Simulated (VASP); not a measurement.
# FeGe with PBE + D3 + U: from relaxation to properties, part 4 of 5

What structure and properties does PBE + D3 + U give FeGe, and how near are they to the measured ones? The start is a cell from a database of measured crystal structures.

VASP 6.6.1; PBE with D3, DFT+U (Fe d 6.2 eV), spin-polarised from a ferromagnetic start; plane waves and PAW (Ge_d, Fe).

Still holding for the runs below: The magnetic state follows from one typed start and may not be the lowest. The k-mesh is coarse for a metal. A U on the itinerant d states of such a compound is hard to justify; it moves the bands at the Fermi level and favours large moments.

So far. Step 2 (Full relaxation (PBE + D3 + U)): It ends with a largest force of 0.003 eV/Å and a pressure of 0.06 GPa. The volume lies +29.9 % from that of the database's start. That is far more than a functional's usual error. The relaxed cell has a = 5.116 Å (conventional setting).

The database entry behind the starting cell differs from later determinations by our own check (about 0.2 % short), so it need not match the best structure at ambient conditions.

## (3) Second relaxation (continued)

OUTCAR, selected parts (step 3):

```text
  LATTYP: Found a simple cubic cell.
 ALAT       =     5.1158878280

 Found     11 irreducible k-points:

   dimension x,y,z NGX =    36 NGY =   36 NGZ =   36
   dimension x,y,z NGXF=    72 NGYF=   72 NGZF=   72

   ENCUT  =  410.0 eV  30.13 Ry    5.49 a.u.   8.45  8.45  8.45*2*pi/ulx,y,z

   NELECT =      88.0000    total number of electrons

 Edisp (eV)   -2.54501

atom =   5  type =  2  l = 2

 onsite density matrix

spin component  1

  0.9582 -0.0047 -0.0001  0.0047 -0.0002
 -0.0047  0.9582  0.0003  0.0047 -0.0000
 -0.0001  0.0003  0.9608  0.0001 -0.0000
  0.0047  0.0047  0.0001  0.9582 -0.0002
 -0.0002 -0.0000 -0.0000 -0.0002  0.9608

spin component  2

  0.3683  0.2709 -0.0176 -0.2709 -0.0048
  0.2709  0.3683  0.0130 -0.2709 -0.0129
 -0.0176  0.0130  0.1034 -0.0047  0.0000
 -0.2709 -0.2709 -0.0047  0.3683 -0.0177
 -0.0048 -0.0129  0.0000 -0.0177  0.1034

 occupancies and eigenvectors

  o =  0.0778  v =  0.0000  0.0000  0.0000  0.0000  0.0000  0.3944  0.2112  0.2750  0.6056  0.5979      0.0000  0.0000  0.0000  0.0000  0.0000  0.0000  0.0000  0.0000  0.0000  0.0000
  o =  0.0778  v =  0.0000  0.0000  0.0000  0.0000  0.0000 -0.4716  0.5773 -0.5979  0.1058  0.2750      0.0000  0.0000  0.0000  0.0000  0.0000  0.0000  0.0000  0.0000  0.0000  0.0000
  o =  0.1230  v =  0.0000  0.0000  0.0000  0.0000  0.0000 -0.5338  0.2134  0.6990 -0.3204  0.2797      0.0000  0.0000  0.0000  0.0000  0.0000  0.0000  0.0000  0.0000  0.0000  0.0000
  o =  0.1230  v =  0.0000  0.0000  0.0000  0.0000  0.0000  0.0617 -0.4932 -0.2797 -0.4314  0.6990      0.0000  0.0000  0.0000  0.0000  0.0000  0.0000  0.0000  0.0000  0.0000  0.0000
  o =  0.9101  v =  0.0000  0.0000  0.0000  0.0000  0.0000  0.5774  0.5774  0.0000 -0.5774  0.0000      0.0000  0.0000  0.0000  0.0000  0.0000  0.0000  0.0000  0.0000  0.0000  0.0000
  o =  0.9487  v = -0.5774 -0.5774  0.0000  0.5774 -0.0000  0.0000  0.0000  0.0000  0.0000  0.0000      0.0000  0.0000  0.0000  0.0000  0.0000  0.0000  0.0000  0.0000  0.0000  0.0000
  o =  0.9607  v =  0.1192 -0.0596  0.5332  0.0596  0.8333  0.0000  0.0000  0.0000  0.0000  0.0000      0.0000  0.0000  0.0000  0.0000  0.0000  0.0000  0.0000  0.0000  0.0000  0.0000
  o =  0.9607  v =  0.0000  0.1032 -0.8333  0.1032  0.5332  0.0000  0.0000  0.0000  0.0000  0.0000      0.0000  0.0000  0.0000  0.0000  0.0000  0.0000  0.0000  0.0000  0.0000  0.0000
  o =  0.9629  v =  0.6590 -0.7340 -0.1353 -0.0751 -0.0548  0.0000  0.0000  0.0000  0.0000  0.0000      0.0000  0.0000  0.0000  0.0000  0.0000  0.0000  0.0000  0.0000  0.0000  0.0000
  o =  0.9629  v = -0.4672 -0.3371 -0.0548 -0.8043  0.1353  0.0000  0.0000  0.0000  0.0000  0.0000      0.0000  0.0000  0.0000  0.0000  0.0000  0.0000  0.0000  0.0000  0.0000  0.0000

atom =   6  type =  2  l = 2

 onsite density matrix

spin component  1

  0.9582  0.0047 -0.0001 -0.0047 -0.0002
  0.0047  0.9582 -0.0003  0.0047  0.0000
 -0.0001 -0.0003  0.9608 -0.0001 -0.0000
 -0.0047  0.0047 -0.0001  0.9582  0.0002
 -0.0002  0.0000 -0.0000  0.0002  0.9608

spin component  2

  0.3683 -0.2709 -0.0176  0.2709 -0.0048
 -0.2709  0.3683 -0.0130 -0.2709  0.0129
 -0.0176 -0.0130  0.1034  0.0047  0.0000
  0.2709 -0.2709  0.0047  0.3683  0.0177
 -0.0048  0.0129  0.0000  0.0177  0.1034

 occupancies and eigenvectors

  o =  0.0778  v =  0.0000  0.0000  0.0000  0.0000  0.0000 -0.1617  0.4328 -0.0005  0.5945 -0.6581      0.0000  0.0000  0.0000  0.0000  0.0000  0.0000  0.0000  0.0000  0.0000  0.0000
  o =  0.0778  v =  0.0000  0.0000  0.0000  0.0000  0.0000  0.5931  0.4366  0.6581 -0.1565 -0.0005      0.0000  0.0000  0.0000  0.0000  0.0000  0.0000  0.0000  0.0000  0.0000  0.0000
  o =  0.1230  v =  0.0000  0.0000  0.0000  0.0000  0.0000 -0.0834  0.4180 -0.0824  0.5014  0.7484      0.0000  0.0000  0.0000  0.0000  0.0000  0.0000  0.0000  0.0000  0.0000  0.0000
  o =  0.1230  v =  0.0000  0.0000  0.0000  0.0000  0.0000 -0.5308 -0.3377  0.7484  0.1932  0.0824      0.0000  0.0000  0.0000  0.0000  0.0000  0.0000  0.0000  0.0000  0.0000  0.0000
  o =  0.9101  v =  0.0000  0.0000  0.0000  0.0000  0.0000  0.5774 -0.5774  0.0000  0.5774  0.0000      0.0000  0.0000  0.0000  0.0000  0.0000  0.0000  0.0000  0.0000  0.0000  0.0000
  o =  0.9487  v =  0.5774 -0.5774 -0.0000  0.5774 -0.0000  0.0000  0.0000  0.0000  0.0000  0.0000      0.0000  0.0000  0.0000  0.0000  0.0000  0.0000  0.0000  0.0000  0.0000  0.0000
  o =  0.9607  v =  0.1141  0.0274  0.2709 -0.0868  0.9515  0.0000  0.0000  0.0000  0.0000  0.0000      0.0000  0.0000  0.0000  0.0000  0.0000  0.0000  0.0000  0.0000  0.0000  0.0000
  o =  0.9607  v = -0.0343 -0.1160 -0.9515 -0.0817  0.2709  0.0000  0.0000  0.0000  0.0000  0.0000      0.0000  0.0000  0.0000  0.0000  0.0000  0.0000  0.0000  0.0000  0.0000  0.0000
  o =  0.9629  v = -0.4570  0.3483 -0.0569  0.8053  0.1344  0.0000  0.0000  0.0000  0.0000  0.0000      0.0000  0.0000  0.0000  0.0000  0.0000  0.0000  0.0000  0.0000  0.0000  0.0000
  o =  0.9629  v =  0.6660  0.7288 -0.1344  0.0628 -0.0569  0.0000  0.0000  0.0000  0.0000  0.0000      0.0000  0.0000  0.0000  0.0000  0.0000  0.0000  0.0000  0.0000  0.0000  0.0000

atom =   7  type =  2  l = 2

 onsite density matrix

spin component  1

  0.9582  0.0047  0.0001  0.0047  0.0002
  0.0047  0.9582  0.0003 -0.0047 -0.0000
  0.0001  0.0003  0.9608 -0.0001 -0.0000
  0.0047 -0.0047 -0.0001  0.9582  0.0002
[...]
o =  0.0778  v =  0.0000  0.0000  0.0000  0.0000  0.0000  0.6001 -0.4157 -0.6574 -0.1844 -0.0306      0.0000  0.0000  0.0000  0.0000  0.0000  0.0000  0.0000  0.0000  0.0000  0.0000
  o =  0.1230  v =  0.0000  0.0000  0.0000  0.0000  0.0000  0.0623  0.4311 -0.1120 -0.4934  0.7445      0.0000  0.0000  0.0000  0.0000  0.0000  0.0000  0.0000  0.0000  0.0000  0.0000
  o =  0.1230  v =  0.0000  0.0000  0.0000  0.0000  0.0000  0.5337 -0.3208  0.7445 -0.2129  0.1120      0.0000  0.0000  0.0000  0.0000  0.0000  0.0000  0.0000  0.0000  0.0000  0.0000
  o =  0.9101  v =  0.0000  0.0000  0.0000  0.0000  0.0000  0.5774  0.5774 -0.0000  0.5774 -0.0000      0.0000  0.0000  0.0000  0.0000  0.0000  0.0000  0.0000  0.0000  0.0000  0.0000
  o =  0.9487  v =  0.5774  0.5774 -0.0000  0.5774 -0.0000  0.0000  0.0000  0.0000  0.0000  0.0000      0.0000  0.0000  0.0000  0.0000  0.0000  0.0000  0.0000  0.0000  0.0000  0.0000
  o =  0.9607  v =  0.0726 -0.1182 -0.9857  0.0456 -0.0845  0.0000  0.0000  0.0000  0.0000  0.0000      0.0000  0.0000  0.0000  0.0000  0.0000  0.0000  0.0000  0.0000  0.0000  0.0000
  o =  0.9607  v =  0.0945  0.0156  0.0845 -0.1101 -0.9857  0.0000  0.0000  0.0000  0.0000  0.0000      0.0000  0.0000  0.0000  0.0000  0.0000  0.0000  0.0000  0.0000  0.0000  0.0000
  o =  0.9629  v = -0.2973  0.7991 -0.1433 -0.5018  0.0279  0.0000  0.0000  0.0000  0.0000  0.0000      0.0000  0.0000  0.0000  0.0000  0.0000  0.0000  0.0000  0.0000  0.0000  0.0000
  o =  0.9629  v =  0.7511 -0.1181  0.0279 -0.6330  0.1433  0.0000  0.0000  0.0000  0.0000  0.0000      0.0000  0.0000  0.0000  0.0000  0.0000  0.0000  0.0000  0.0000  0.0000  0.0000

 E-fermi :   6.1813

 spin component 1
 k-point     1 :       0.0000    0.0000    0.0000
  band No.  band energies     occupation
    ...
     46       2.2999      1.00000
     47       2.2999      1.00000
     48       5.3484      1.00000
     49       5.3484      1.00000
     50       5.3484      1.00000
     51       6.5654      0.00046
     52       6.5654      0.00046
     53       7.1187      0.00000
     54       7.1187      0.00000
     55       7.1187      0.00000
    ...

 k-point     2 :       0.2000    0.0000    0.0000
  band No.  band energies     occupation
    ...
     47       3.9659      1.00000
     48       4.1935      1.00000
     49       4.6390      1.00000
     50       5.3044      1.00000
     51       5.4808      1.00000
     52       6.9371      0.00000
     53       7.3116      0.00000
     54       7.4083      0.00000
     55       7.7740      0.00000
     56       9.0454      0.00000
    ...

 k-point     3 :       0.4000    0.0000    0.0000
  band No.  band energies     occupation
    ...
     47       3.4485      1.00000
     48       3.9154      1.00000
     49       4.1401      1.00000
     50       4.5667      1.00000
     51       6.1695      0.55874
     52       7.4412      0.00000
     53       7.8222      0.00000
     54       7.9570      0.00000
     55       8.1038      0.00000
     56       8.3613      0.00000
    ...

 k-point     4 :       0.2000    0.2000    0.0000
  band No.  band energies     occupation
    ...
     48       4.2854      1.00000
     49       4.4034      1.00000
     50       5.5269      1.00000
     51       5.6785      0.99996
     52       6.0766      0.89028
     53       7.3916      0.00000
     54       7.5181      0.00000
     55       8.3519      0.00000
     56       8.7808      0.00000
     57       9.3941      0.00000
    ...

 Edisp (eV)   -2.54499

  Total       0.06477     0.06477     0.06477    -0.00000     0.00000    -0.00000
  in kB       0.77510     0.77510     0.77510    -0.00000     0.00000    -0.00000
  external pressure =        0.78 kB  Pullay stress =        0.00 kB

  energy-cutoff  :      410.00
  volume of cell :      133.89
      direct lattice vectors                 reciprocal lattice vectors
     5.115857489  0.000000000 -0.000000000     0.195470652 -0.000000000  0.000000000
     0.000000000  5.115857489 -0.000000000    -0.000000000  0.195470652 -0.000000000
     0.000000000  0.000000000  5.115857489     0.000000000  0.000000000  0.195470652

 POSITION                                       TOTAL-FORCE (eV/Angst)
 -----------------------------------------------------------------------------------
      0.77146      1.78647      3.32939         0.000951     -0.000951      0.000951
      1.78647      3.32939      0.77146        -0.000951      0.000951      0.000951
      3.32939      0.77146      1.78647         0.000951      0.000951     -0.000951
      4.34440      4.34440      4.34440        -0.000951     -0.000951     -0.000951
      4.36505      3.30874      1.80712         0.001338     -0.001338      0.001338
      3.30874      1.80712      4.36505        -0.001338      0.001338      0.001338
      1.80712      4.36505      3.30874         0.001338      0.001338     -0.001338
      0.75081      0.75081      0.75081        -0.001338     -0.001338     -0.001338
 -----------------------------------------------------------------------------------
    total drift:                               -0.000001     -0.000001      0.000000

  FREE ENERGIE OF THE ION-ELECTRON SYSTEM (eV)
  ---------------------------------------------------
  free  energy   TOTEN  =       -37.0157002891 eV

  energy  without entropy=      -36.9722433826  energy(sigma->0) =      -36.99397184

 total charge
# of ion       s       p       d       tot
------------------------------------------
    1        1.210   1.063  10.023  12.296
    2        1.210   1.063  10.023  12.296
    3        1.210   1.063  10.023  12.296
    4        1.210   1.063  10.023  12.296
    5        0.371   0.356   6.088   6.815
    6        0.371   0.356   6.088   6.815
    7        0.371   0.356   6.088   6.815
    8        0.371   0.356   6.088   6.815
--------------------------------------------------
tot          6.325   5.676  64.441  76.442

 magnetization (x)
# of ion       s       p       d       tot
------------------------------------------
    1        0.018  -0.095  -0.009  -0.087
    2        0.018  -0.095  -0.009  -0.087
    3        0.018  -0.095  -0.009  -0.087
    4        0.018  -0.095  -0.009  -0.087
    5        0.031  -0.003   3.480   3.507
    6        0.031  -0.003   3.480   3.507
    7        0.031  -0.003   3.480   3.507
    8        0.031  -0.003   3.480   3.507
--------------------------------------------------
tot          0.193  -0.393  13.882  13.683

[... 5 parts as in an earlier step ...]

[... 10 further parts left out ...]
```

CONTCAR:

```
FeGe
   1.00000000000000
     5.1158574894486728    0.0000000000000000   -0.0000000000000000
     0.0000000000000000    5.1158574894486728   -0.0000000000000000
     0.0000000000000000    0.0000000000000000    5.1158574894486728
  Ge              Fe
     4     4
Direct
     0.1507980336909635    0.3492019663090365    0.6507980336909632
     0.3492019663090365    0.6507980336909632    0.1507980336909635
     0.6507980336909632    0.1507980336909635    0.3492019663090365
     0.8492019663090368    0.8492019663090368    0.8492019663090368
     0.8532391411442384    0.6467608588557616    0.3532391411442385
     0.6467608588557616    0.3532391411442385    0.8532391411442384
     0.3532391411442385    0.8532391411442384    0.6467608588557616
     0.1467608588557616    0.1467608588557616    0.1467608588557616
```

Step by step:

```csv
step,energy less that of the first step (eV),largest force (eV/Å)
1,0.0000,0.3206
2,0.4586,0.2106
3,-1.3556,0.0496
4,-1.3667,0.0338
5,-1.3745,0.0149
6,-1.3746,0.0131
7,-1.4621,0.6709
8,-2.0772,0.0189
9,-2.0775,0.0125
10,-2.0778,0.0051
11,-2.0779,0.0036
12,-2.0779,0.0028
13,-2.0779,0.0025
14,-2.0779,0.0023
```

Numbers from this step:

```
free energy (TOTEN)             : -37.02 eV
energy at zero smearing         : -36.99 eV
Fermi energy                    : 6.181 eV
pressure                        : 0.07751 GPa
SCF cycles over all ionic steps : 286
```

It ends with a largest force of 0.002 eV/Å and a pressure of 0.08 GPa. The volume moved by under 0.01 %, so the volume is settled.

Measured cost of the runs behind these results (VASP, cell relaxation, PBE+U with dispersion, spin-polarised, FeGe, 8 atoms, k-mesh 5×5×5, cutoff 410 eV): 2 runs, 9.9 to 10 min each, on 4 MPI ranks of Intel Xeon 6975P-C (Granite Rapids), shared host.

(Part 4 of 5 ends here.)

[Lines on the potential files, build, host, timing and source positions are cut from VASP's logs without a mark.]

[Logs are printed without paths, hosts, clocks, repeated set-up lines and the standing remarks that a program may print on its own settings, such as how far it seeks lower states.]

[Hosts, paths, dates, database ids (printed as entryN), source tags and the programs' standing remarks are cut or masked in the printed files.]

[A measured line is paired with the nearest computed mode of its activity, which favours agreement.]

[In band tables of VASP the shares of atoms and orbitals are scaled to a sum of 1 inside the atoms' spheres.]
